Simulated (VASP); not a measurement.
# TiHg (P4/mmm) in VASP: single point with PBEsol

Aim: the single point of TiHg with PBEsol.

Everything below comes from runs of VASP 6.6.1. Logs are shortened: lines on timing, memory, paths and dates and some standing lists are left out, and cuts for length are marked.

### 1 The structure

Symmetry: P4/mmm, No. 123, tetragonal system. The conventional cell has a = 3.009 Å, b = 3.009 Å, c = 4.041 Å, α = 90.00°, β = 90.00°, γ = 90.00°. Around Ti (site symmetry 4/mmm) lie 8 Hg at 2.93 Å and 4 Ti at 3.01 Å. Hg (site symmetry 4/mmm) is surrounded by 8 Ti at 2.93 Å and 4 Hg at 3.01 Å.

### 2 Single point, PBEsol

The input, INCAR:

```
ALGO = Fast
EDIFF = 1E-6
ENCUT = 520
GGA = PS
ISIF = 2
ISMEAR = 0
LASPH = T
LCHARG = T
LELF = T
LREAL = F
LVHAR = T
LWAVE = F
NBANDS = 19
NELM = 100
PREC = Accurate
SIGMA = 0.15
```

The input, KPOINTS:

```
k-points
0
Gamma
  16 16 12
```

The input, POSCAR:

```
TiHg
1.0
    3.0090000000      0.0000000000      0.0000000000
    0.0000000000      3.0090000000      0.0000000000
    0.0000000000      0.0000000000      4.0410000000
Ti Hg
1 1
Direct
    0.5000000000      0.5000000000      0.5000000000
    0.0000000000      0.0000000000      0.0000000000
```

Potentials or basis: VASP PAW PBE potentials, release 64 (Ti_sv, Hg).

On the command line:

```bash
> cat potpaw_PBE.64/Ti_sv/POTCAR potpaw_PBE.64/Hg/POTCAR > POTCAR
> mpirun -np 1 vasp_std > vasp.out
```

OUTCAR:

```text
EDIFF = 1E-6
   ENCUT = 520
   GGA = PS
   ISIF = 2
   ISMEAR = 0
   LASPH = T
   LREAL = F
   NELM = 100
   PREC = Accurate

 ion  position               nearest neighbor table
   1  0.500  0.500  0.500-   2 2.93   2 2.93   2 2.93   2 2.93   2 2.93   2 2.93   2 2.93   2 2.93

   2  0.000  0.000  0.000-   1 2.93   1 2.93   1 2.93   1 2.93   1 2.93   1 2.93   1 2.93   1 2.93

  LATTYP: Found a simple tetragonal cell.
 ALAT       =     3.0090000000
 C/A-ratio  =     1.3429710867

  Lattice vectors:

 A1 = (   3.0090000000,   0.0000000000,   0.0000000000)
 A2 = (   0.0000000000,   3.0090000000,   0.0000000000)
 A3 = (   0.0000000000,   0.0000000000,   4.0410000000)

Analysis of symmetry for initial positions (statically):
=====================================================================
 Subroutine PRICEL returns:
 Original cell was already a primitive cell.

 Routine SETGRP: Setting up the symmetry group for a
 simple tetragonal supercell.

 Subroutine GETGRP returns: Found 16 space group operations
 (whereof 16 operations were pure point group operations)
 out of a pool of 16 trial point group operations.

The static configuration has the point symmetry D_4h.

Analysis of symmetry for dynamics (positions and initial velocities):
=====================================================================
 Subroutine PRICEL returns:
 Original cell was already a primitive cell.

 Routine SETGRP: Setting up the symmetry group for a
 simple tetragonal supercell.

 Subroutine GETGRP returns: Found 16 space group operations
 (whereof 16 operations were pure point group operations)
 out of a pool of 16 trial point group operations.

The dynamic configuration has the point symmetry D_4h.

 Subroutine INISYM returns: Found 16 space group operations
 (whereof 16 operations are pure point group operations),
 and found     1 'primitive' translations

----------------------------------------------------------------------------------------

                                     Primitive cell

  volume of cell :      36.5875

  direct lattice vectors                    reciprocal lattice vectors
     3.009000000  0.000000000  0.000000000     0.332336324  0.000000000  0.000000000
     0.000000000  3.009000000  0.000000000     0.000000000  0.332336324  0.000000000
     0.000000000  0.000000000  4.041000000     0.000000000  0.000000000  0.247463499

  length of vectors
     3.009000000  3.009000000  4.041000000     0.332336324  0.332336324  0.247463499

  position of ions in fractional coordinates (direct lattice)
     0.500000000  0.500000000  0.500000000
     0.000000000  0.000000000  0.000000000

  ion indices of the primitive-cell ions
   primitive index   ion index
                 1           1
                 2           2

----------------------------------------------------------------------------------------

 KPOINTS: k-points

Automatic generation of k-mesh.
 Grid dimensions read from file:
 generate k-points for:   16   16   12

 Generating k-lattice:

  Cartesian coordinates                     Fractional coordinates (reciprocal lattice)
     0.020771020  0.000000000  0.000000000     0.062500000  0.000000000  0.000000000
     0.000000000  0.020771020  0.000000000     0.000000000  0.062500000  0.000000000
     0.000000000  0.000000000  0.020621958     0.000000000  0.000000000  0.083333333

  Length of vectors
     0.020771020  0.020771020  0.020621958

  Shift w.r.t. Gamma in fractional coordinates (k-lattice)
     0.000000000  0.000000000  0.000000000

 Subroutine IBZKPT returns following result:
 ===========================================

 Found    315 irreducible k-points:

 Following reciprocal coordinates:
            Coordinates               Weight
  0.000000  0.000000  0.000000      1.000000
  0.062500  0.000000  0.000000      4.000000
  0.125000  0.000000  0.000000      4.000000
  0.187500  0.000000  0.000000      4.000000
  0.250000  0.000000  0.000000      4.000000
  0.312500  0.000000  0.000000      4.000000
[... 16 lines left out ...]
  0.437500  0.125000  0.000000      8.000000
  0.500000  0.125000  0.000000      4.000000
 [... further k-points ...]
   k-points           NKPTS =    315   k-points in BZ     NKDIM =    315   number of bands    NBANDS=     19
   number of dos      NEDOS =    301   number of ions     NIONS =      2
   total plane-waves  NPLWV =  17280
   dimension x,y,z NGX =    24 NGY =   24 NGZ =   30
   dimension x,y,z NGXF=    48 NGYF=   48 NGZF=   60
   ions per type =               1   1
   NGX,Y,Z   is equivalent  to a cutoff of  13.26, 13.26, 12.34 a.u.
   NGXF,Y,Z  is equivalent  to a cutoff of  26.52, 26.52, 24.68 a.u.
 SYSTEM =  unknown system
   PREC   = accura    normal or accurate (medium, high low for compatibility)
   ISTART =      0    job   : 0-new  1-cont  2-samecut
   ICHARG =      2    charge: 1-file 2-atom 10-const
   ISPIN  =      1    spin polarized calculation?
   LNONCOLLINEAR =      F non collinear calculations
   LSORBIT =      F    spin-orbit coupling
   LASPH  =      T    aspherical Exc in radial PAW
   ENCUT  =  520.0 eV  38.22 Ry    6.18 a.u.   5.59  5.59  7.51*2*pi/ulx,y,z
   NELM   =    100;   NELMIN=  2; NELMDL= -5     # of ELM steps
   EDIFF  = 0.1E-05   stopping-criterion for ELM
   LREAL  =      F    real-space projection
   EDIFFG = 0.1E-04   stopping-criterion for IOM
   NSW    =      0    number of steps for IOM
   IBRION =     -1    ionic relax: 0-MD 1-quasi-New 2-CG
   NFREE  =      0    steps in history (QN), initial steepest desc. (CG)
   ISIF   =      2    stress and relaxation
   ISYM   =      2    0-nonsym 1-usesym 2-fastsym
   POTIM  = 0.5000    time-step for ionic-motion
   TEBEG  =    0.0;   TEEND  =   0.0 temperature during run
   PSTRESS=    0.0 pullay stress
   NELECT =      24.0000    total number of electrons
   NUPDOWN=      -1.0000    fix difference up-down
   EMIN   =  10.00;   EMAX   =-10.00  energy-range for DOS
   EFERMI =   0.00;   METHOD = LEGACY
   ISMEAR =     0;   SIGMA  =   0.15  broadening in eV -4-tet -1-fermi 0-gaus
   EFERMI_NEDOS =   21; number of points for ismear=-14 and -15
   IALGO  =     68    algorithm
   IMIX   =      4    mixing-type and parameters
     AMIX     =   0.40;   BMIX     =  1.00
     AMIX_MAG =   1.60;   BMIX_MAG =  1.00
  volume/ion in A,a.u.               =      18.29       123.45
  Fermi-wavevector in a.u.,A,eV,Ry     =   1.422441  2.688023 27.529178  2.023338
  Thomas-Fermi vector in A             =   2.543144
   LORBIT       =      0    0 simple, 1 ext, 2 COOP (PROOUT), +10 PAW based schemes
   GGA     = PS    functional components
   LHFCALC =     F    Hartree Fock is set to
   AEXX    =    0.0000 exact exchange contribution
   IVDW    =     0    specifies the selected vdW correction
   LEPSILON=     F    determine dielectric tensor
   LRPA    =     F    only Hartree local field effects (RPA)
 non-spin polarized calculation
 RMM-DIIS sequential band-by-band and
 Gauss-broadening in eV      SIGMA  =   0.15
  energy-cutoff  :      520.00
  volume of cell :       36.59
 maximum number of plane-waves:      1015
 NGX is ok and might be reduce to    24
   NGX = 11   NGY = 11   NGZ = 15

 number of electron      24.0000000 magnetization

 Free energy of the ion-electron system (eV)
  ---------------------------------------------------
  ext. energy  EPLUGINS =         0.00000000
  ---------------------------------------------------
  free energy    TOTEN  =        -9.16731588 eV

  energy without entropy =       -9.13511471  energy(sigma->0) =       -9.15121530

 E-fermi :   6.2817     XC(G=0): -11.9458

 val. band max:        6.2808884867   @ k =   0.2500   0.0000   0.0000
 cond. band min:       6.2817320907   @ k =   0.3125   0.1875   0.4167
 fundamental gap:      0.0008436040
 Fermi energy:         6.2816735834

 k-point     1 :       0.0000    0.0000    0.0000
  band No.  band energies     occupation
      1     -50.5680      2.00000
      2     -27.0660      2.00000
      3     -26.7147      2.00000
      4     -26.7147      2.00000
      5      -3.1369      2.00000
      6      -2.2734      2.00000
[... 11 lines left out ...]
     18      14.9314      0.00000
     19      14.9314      0.00000

 k-point     2 :       0.0625    0.0000    0.0000
  band No.  band energies     occupation
      1     -50.5670      2.00000
      2     -27.0650      2.00000
      3     -26.7249      2.00000
      4     -26.7138      2.00000
      5      -3.0559      2.00000
      6      -2.2370      2.00000
[... 11 lines left out ...]
     18      14.6275      0.00000
     19      15.0878      0.00000

 k-point     3 :       0.1250    0.0000    0.0000
  band No.  band energies     occupation
      1     -50.5640      2.00000
      2     -27.0622      2.00000
      3     -26.7542      2.00000
      4     -26.7114      2.00000
      5      -2.8331      2.00000
      6      -2.1137      2.00000
[... 11 lines left out ...]
     18      14.2749      0.00000
     19      15.5361      0.00000

 k-point     4 :       0.1875    0.0000    0.0000
  band No.  band energies     occupation
      1     -50.5595      2.00000
      2     -27.0580      2.00000
      3     -26.7978      2.00000
      4     -26.7078      2.00000
      5      -2.5523      2.00000
      6      -1.8385      2.00000
[... 11 lines left out ...]
     18      14.1229      0.00000
     19      16.2277      0.00000

 k-point     5 :       0.2500    0.0000    0.0000
  band No.  band energies     occupation
      1     -50.5541      2.00000
      2     -27.0531      2.00000
      3     -26.8489      2.00000
      4     -26.7035      2.00000
      5      -2.3338      2.00000
      6      -1.4642      2.00000
[... 11 lines left out ...]
     18      14.0406      0.00000
     19      17.1101      0.00000

 k-point     6 :       0.3125    0.0000    0.0000
  band No.  band energies     occupation
      1     -50.5488      2.00000
      2     -27.0481      2.00000
      3     -26.8997      2.00000
      4     -26.6993      2.00000
      5      -2.1899      2.00000
      6      -1.3264      2.00000
[... 11 lines left out ...]
     18      14.0105      0.00000
     19      18.1361      0.00000

 k-point     7 :       0.3750    0.0000    0.0000
  band No.  band energies     occupation
      1     -50.5443      2.00000
      2     -27.0439      2.00000
      3     -26.9425      2.00000
      4     -26.6957      2.00000
      5      -2.0924      2.00000
      6      -1.4569      2.00000
[... 11 lines left out ...]
     18      14.0501      0.00000
     19      17.9606      0.00000

 k-point     8 :       0.4375    0.0000    0.0000
  band No.  band energies     occupation
      1     -50.5413      2.00000
      2     -27.0411      2.00000
      3     -26.9709      2.00000
      4     -26.6933      2.00000
      5      -2.0334      2.00000
      6      -1.5415      2.00000
[... 256 lines left out ...]
 k-point    20 :       0.2500    0.1250    0.0000
  band No.  band energies     occupation
      1     -50.5502      2.00000
      2     -27.0490      2.00000
      3     -26.8447      2.00000
      4     -26.7419      2.00000
      5      -1.9956      2.00000
      6      -1.4110      2.00000
[... 11 lines left out ...]
     18      13.7238      0.00000
     19      15.4260      0.00000

 k-point    21 :       0.3125    0.1250    0.0000
  band No.  band energies     occupation
      1     -50.5449      2.00000
      2     -27.0439      2.00000
      3     -26.8950      2.00000
      4     -26.7373      2.00000
      5      -1.8744      2.00000
      6      -1.3337      2.00000
[... 11 lines left out ...]
     18      13.8435      0.00000
     19      16.0827      0.00000

 k-point    22 :       0.3750    0.1250    0.0000
  band No.  band energies     occupation
      1     -50.5404      2.00000
      2     -27.0396      2.00000
      3     -26.9374      2.00000
      4     -26.7333      2.00000
      5      -1.7842      2.00000
      6      -1.4686      2.00000
[... 11 lines left out ...]
     18      14.0018      0.00000
     19      16.8428      0.00000

 k-point    23 :       0.4375    0.1250    0.0000
  band No.  band energies     occupation
      1     -50.5374      2.00000
      2     -27.0367      2.00000
      3     -26.9655      2.00000
      4     -26.7307      2.00000
      5      -1.7235      2.00000
      6      -1.5560      2.00000
[... 11 lines left out ...]
     18      14.5012      0.00000
     19      17.0307      0.00000

 k-point    24 :       0.5000    0.1250    0.0000
  band No.  band energies     occupation
      1     -50.5363      2.00000
      2     -27.0357      2.00000
      3     -26.9754      2.00000
      4     -26.7298      2.00000
      5      -1.7013      2.00000
      6      -1.5862      2.00000
[... 11 lines left out ...]
     18      15.2991      0.00000
     19      16.1906      0.00000

 [... further k-points ...]
[... 5 lines left out ...]
  --------------------------------------------------------------------------------------
  -------------------------------------------------------------------------------------
  Total       -0.5714128     -0.5714128     -0.4379289      0.0000000      0.0000000      0.0000000
  in kB      -25.0223073    -25.0223073    -19.1770108      0.0000000      0.0000000      0.0000000
  external PRESSURE =     -23.0738751 kB  Pullay stress =       0.0000000 kB

 VOLUME and BASIS-vectors are now :
 -----------------------------------------------------------------------------
  energy-cutoff  :      520.00
  volume of cell :       36.59
      direct lattice vectors                 reciprocal lattice vectors
     3.009000000  0.000000000  0.000000000     0.332336324  0.000000000  0.000000000
     0.000000000  3.009000000  0.000000000     0.000000000  0.332336324  0.000000000
     0.000000000  0.000000000  4.041000000     0.000000000  0.000000000  0.247463499

 POSITION                                       TOTAL-FORCE (eV/Angst)
 -----------------------------------------------------------------------------------
      1.50450      1.50450      2.02050         0.000000      0.000000      0.000000
      0.00000      0.00000      0.00000         0.000000      0.000000      0.000000
 -----------------------------------------------------------------------------------
    total drift:                                0.000000      0.000000     -0.000000

  FREE ENERGIE OF THE ION-ELECTRON SYSTEM (eV)
  ---------------------------------------------------
  free  energy   TOTEN  =        -9.1673158841 eV

  energy  without entropy=       -9.1351147130  energy(sigma->0) =       -9.15121530
```

It took 1.8 min on 1 thread of Intel Xeon 6975P-C (Granite Rapids), shared host; peak memory 0.33 GiB.

What came out:

```yaml
Free_energy: -9.1673 eV
Pressure: -2.3 GPa
Band_gap_on_the_k_mesh: none (metal or under the smearing width)
```

Stress tensor (GPa, compression positive):
```
-2.50  0.00  0.00
 0.00 -2.50  0.00
 0.00  0.00 -1.92
```

Caveat: the PAW data sets were made with another functional, which shifts forces and pressure a little.
